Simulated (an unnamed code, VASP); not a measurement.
# Li15Ta16O48 (Li vacancy hop in LiTaO3): VASP beside the unnamed code, part 2 of 2

One calculation is typed for both programs; each brings its own data sets. How far apart do they land? The unnamed-code run is a path of several images between two structures; VASP solves one of them, and the two are compared there.

VASP 6.6.1 and the unnamed code.

So far: The starting structure; the unnamed code: path of images, PBE.

## 3. VASP: single point, PBE

Level of this step: PBE; plane waves and PAW (Li_sv, Ta_pv, O) (VASP).

The same cell, functional, mesh and smearing now go to VASP, with its own data sets.

Lines of VASP's logs that name or quote its potential files are left out.

INCAR reads:

```
SYSTEM = Li15Ta16O48
PREC = Accurate
ENCUT = 650
EDIFF = 1E-06
NELM = 120
ISMEAR = -1
SIGMA = 0.01
LREAL = Auto
ALGO = Normal
GGA = PE
NELECT = 510
NBANDS = 312
LASPH = .TRUE.
LORBIT = 11
LWAVE = .FALSE.
LCHARG = .FALSE.
ISIF = 2
ISYM = 0
GGA_COMPAT = .FALSE.
EFERMI = MIDGAP
NCORE = 2
```

POSCAR reads:

```
Li15Ta16O48
1.0
    5.1539999820      2.9756632437      9.1886666108
   -5.1539999820      2.9756632437      9.1886666108
    0.0000000000     -5.9513265874      9.1886665784
Li Ta O
15 16 48
Direct
    0.3586884609      0.3588120543      0.3584541831
    0.1083496995      0.1084940534      0.1081489942
    0.3552344213      0.3576028730      0.8595096674
    0.1065402719      0.1082156697      0.6105289818
    0.3574014304      0.8598591349      0.3550572282
    0.1079344984      0.6109265452      0.1063849170
    0.3568009345      0.8577960857      0.8592811424
    0.1101290653      0.6073391951      0.6080249299
    0.8597136553      0.3553141580      0.3572197851
    0.6107177982      0.1066850064      0.1078776550
    0.8594866471      0.3569183489      0.8575584891
    0.6080962745      0.1103083411      0.6071315623
    0.8577251666      0.8597110029      0.3565624658
    0.6072285098      0.6083608342      0.1098893701
    0.8611217267      0.8612189328      0.8608416490
    0.5005476446      0.5007197439      0.5004034851
    0.2498847850      0.2500830776      0.2497223047
    0.4991390624      0.5010847356      0.9980128135
    0.2500597285      0.2496862322      0.7491379646
    0.5008952309      0.9983416820      0.4989709658
    0.2495456630      0.7494302204      0.2499360093
    0.5018227480      0.9993454506      0.9988483986
    0.2558426841      0.7475760967      0.7452164352
    0.9981442377      0.4993027536      0.5007567519
    0.7493045178      0.2501968327      0.2494133718
    0.9989596936      0.5020153768      0.9990322762
    0.7453560188      0.2559441040      0.7473345491
    0.9992028905      0.9991413848      0.5017079074
    0.7474510369      0.7455018712      0.2556430186
    0.9988111055      0.9989414897      0.9986635551
    0.7492218800      0.7493943674      0.7490426241
    0.1384568677      0.3158957508      0.4426232283
    0.3157031525      0.4429905025      0.1383012359
    0.4427845732      0.1387038581      0.3155479243
    0.1922934113      0.0668194101      0.3871759455
    0.3873536884      0.1924547743      0.0664856356
    0.0666173429      0.3874991833      0.1921373056
    0.1380408301      0.3172441679      0.9422875306
    0.3164793936      0.4421757464      0.6365623125
    0.4428174972      0.1364818345      0.8164616170
    0.1929386870      0.0664121053      0.8873224385
    0.3876857649      0.1930769167      0.5657404472
    0.0663844122      0.3886162721      0.6927238409
    0.1363173029      0.8167511430      0.4426977254
    0.3170568630      0.9426144904      0.1379231560
    0.4420505576      0.6369056224      0.3162948998
    0.1929166207      0.5660477823      0.3875007435
    0.3884832934      0.6930570236      0.0662361176
    0.0662864987      0.8876502967      0.1927715849
    0.1360159119      0.8171305825      0.9416912191
    0.3163152826      0.9430403527      0.6359469976
    0.4336298091      0.6410896468      0.8233593150
    0.1932105537      0.5667677921      0.8854166466
    0.3822218430      0.6957460971      0.5612655478
    0.0665973760      0.8885973788      0.6923121865
    0.6367181090      0.3166187675      0.4418812283
    0.8165940043      0.4430020356      0.1361316046
    0.9424719629      0.1382492205      0.3169250208
    0.6929120836      0.0665156903      0.3883089391
    0.8875088851      0.1930729106      0.0661344199
    0.5659262257      0.3877785728      0.1927611092
    0.6361130728      0.3164987915      0.9427110120
    0.8235285083      0.4337429035      0.6407741654
    0.9418574788      0.1361417212      0.8168509196
    0.6924722542      0.0667142000      0.8883115637
    0.8855977454      0.1933286317      0.5665020250
    0.5614515390      0.3823809137      0.6953979885
    0.6408386252      0.8237251218      0.4334174023
    0.8170038231      0.9419768542      0.1358441914
    0.9428523220      0.6362960540      0.3161682948
    0.6956077147      0.5615613425      0.3820173068
    0.8884963966      0.6926368693      0.0663790059
    0.5666266812      0.8857349477      0.1930149688
    0.6376713695      0.8154750177      0.9424181667
    0.8153164149      0.9427494771      0.6375350099
    0.9426035418      0.6378743984      0.8151297098
    0.6930240874      0.5655729810      0.8873109142
    0.8874651830      0.6931916084      0.5652404158
    0.5654116434      0.8876120714      0.6928420411
```

KPOINTS reads:

```
Points of the shifted mesh
1
Reciprocal
 0.2500000000  0.2500000000  0.2500000000 1
```

PAW data sets: Li_sv, Ta_pv and O (PBE family, release 64).

Run with:

```bash
mpirun -np 8 vasp_std
```

Numbers of over 12 decimals in the logs are rounded to 6 here.

Log:

```text
[banner, memory and clock lines left out]
running    8 mpi-ranks, on    1 nodes
[...]
LDA part: xc-table for (Slater+PW92), standard interpolation
 POSCAR, INCAR and KPOINTS ok, starting setup
[...]
entering main loop
       N       E                     dE             d eps       ncg     rms          rms(c)
DAV:   1     0.599245696916E+04    0.59925E+04   -0.30663E+05   624   0.203E+03
DAV:   2    -0.103053968690E+03   -0.60955E+04   -0.57706E+04   696   0.552E+02
DAV:   3    -0.759743968326E+03   -0.65669E+03   -0.65026E+03   728   0.176E+02
DAV:   4    -0.796170210148E+03   -0.36426E+02   -0.36304E+02   920   0.351E+01
DAV:   5    -0.801626879272E+03   -0.54567E+01   -0.54524E+01  1088   0.908E+00BRMIX: very serious problems
 the old and the new charge density differ
 old charge density:   509.00000 new  510.00000
    0.139E+02
DAV:   6    -0.668258285410E+03    0.13337E+03   -0.65043E+02   728   0.533E+01    0.528E+01
DAV:   7    -0.666810808254E+03    0.14475E+01   -0.35771E+01   728   0.119E+01    0.317E+01
DAV:   8    -0.666377666702E+03    0.43314E+00   -0.56496E+00   792   0.555E+00    0.516E+00
DAV:   9    -0.666283744126E+03    0.93923E-01   -0.58344E-01   784   0.172E+00    0.100E+00
[...]
DAV:  16    -0.666297396991E+03   -0.32764E-05   -0.50140E-06   600   0.575E-03    0.480E-03
DAV:  17    -0.666297399126E+03   -0.21350E-05   -0.36737E-06   536   0.410E-03    0.134E-03
DAV:  18    -0.666297399358E+03   -0.23128E-06   -0.31881E-07   360   0.147E-03
   1 F= -.66629740E+03 E0= -.66629740E+03  d E =0.000000E+00
```

From OUTCAR (step 3):

```text
  Total       25.2611846     25.2981263     30.3874311     -0.0028224     -0.0046488     -0.0021795
  in kB       47.8665750     47.9365745     57.5801282     -0.0053481     -0.0088088     -0.0041298
  external PRESSURE =      51.1277592 kB  Pullay stress =       0.0000000 kB

 POSITION                                       TOTAL-FORCE (eV/Angst)
 -----------------------------------------------------------------------------------
     -0.00064      0.00176      9.88659        -0.000687      0.000542     -0.003415
     -0.00074      0.00162      2.98625        -0.000360     -0.000500     -0.003272
     -0.01221     -2.99406     14.44777         0.000998     -0.003004     -0.002818
     -0.00864     -2.99442      7.58327         0.001646     -0.003605     -0.002509
     -2.58967      1.50910     14.44750        -0.002201      0.001032     -0.001489
     -2.59242      1.50596      7.58291        -0.001327      0.000452     -0.001801
     -2.58213     -1.49963     19.05617        -0.000851     -0.000864     -0.002846
     -2.56262     -1.48361     12.17952         0.001080     -0.000428     -0.000824
      2.59968      1.48958     14.44686         0.001039     -0.000894     -0.000186
      2.59778      1.49273      7.58323         0.001964      0.001930     -0.002818
      2.59024     -1.48400     19.05696         0.000387      0.000148     -0.004914
      2.56560     -1.47551     12.17991         0.001282      0.002966     -0.000985
     -0.01024      2.98849     19.05728        -0.000166     -0.001891     -0.005811
     -0.00584      2.96320     12.17938        -0.002650     -0.002988     -0.000520
[...]
-----------------------------------------------------------------------------------
    total drift:                               -0.001318      0.006445     -0.001193

  FREE ENERGIE OF THE ION-ELECTRON SYSTEM (eV)
  ---------------------------------------------------
  free  energy   TOTEN  =      -666.2973993577 eV

  energy  without entropy=     -666.2973993577  energy(sigma->0) =     -666.29739936

[... 3 further parts left out ...]
[key lines of the parts left out:]
E-fermi :   3.6779
```

The cell is charged against a uniform background.

The run ends at a pressure of 5.11 GPa, with forces up to 0.13 eV/Å.

## 4. Comparison

Known differences besides the potentials themselves: the cutoff is 420 eV in the unnamed code and 650 eV in VASP (PREC = Accurate, projectors in real space). Total energies have different zeros and are not compared.

Forces on 7 of the 79 atoms, those with the largest forces and the largest differences (eV/Å; atoms numbered as in POSCAR):

```csv
atom,"unnamed code x, y, z","VASP x, y, z"
Ta18,"0.002, 0.005, 0.000","0.018, -0.010, 0.106"
Ta19,"-0.003, 0.002, 0.006","-0.002, -0.002, 0.105"
Ta20,"0.006, -0.005, -0.002","-0.015, -0.010, 0.105"
Ta21,"0.003, 0.001, 0.006","0.000, 0.002, 0.105"
Ta24,"-0.007, -0.004, -0.001","-0.001, 0.017, 0.105"
Ta30,"0.000, 0.001, 0.004","0.000, 0.002, 0.126"
Ta31,"-0.001, -0.001, 0.011","-0.001, -0.001, 0.106"
```

The forces differ by 43 meV/Å r.m.s., where the r.m.s. force is 0.003 eV/Å in the unnamed code and 0.043 eV/Å in VASP: the atoms lie near their places of rest in the unnamed code, so a percentage would say little (all taken over all components). The cell carries a charge of -1 e against a uniform background, so its pressure also hangs on how the neutralising background is counted, and in a defect's cell a gap may be the spacing between its levels.

## 5. Results

| Item | Value |
| --- | --- |
| r.m.s. force difference (single point, PBE) | 43 meV/Å |

In words: The r.m.s. force difference is 43 meV/Å (single point, PBE), beyond the 12 meV/Å picked in this series as the mark of a large difference. The data sets hold unlike numbers of valence electrons (542 in the unnamed code and 510 in VASP), so part of the differences may come from the potentials. What causes the difference of the single point, PBE pair stays open here. Such differences can come from data sets, numerical settings and the points named under the comparisons, not from the functional's error against experiment.

[Lines on the potential files, build, host, timing and source positions are cut from VASP's logs without a mark.]

[Logs are printed without paths, hosts, clocks, repeated set-up lines and the standing remarks that a program may print on its own settings, such as how far it seeks lower states.]

[Hosts, paths, dates, database ids (printed as entryN), source tags and the programs' standing remarks are cut or masked in the printed files.]

[VASP runs that did not converge can be left out without a line of their own.]
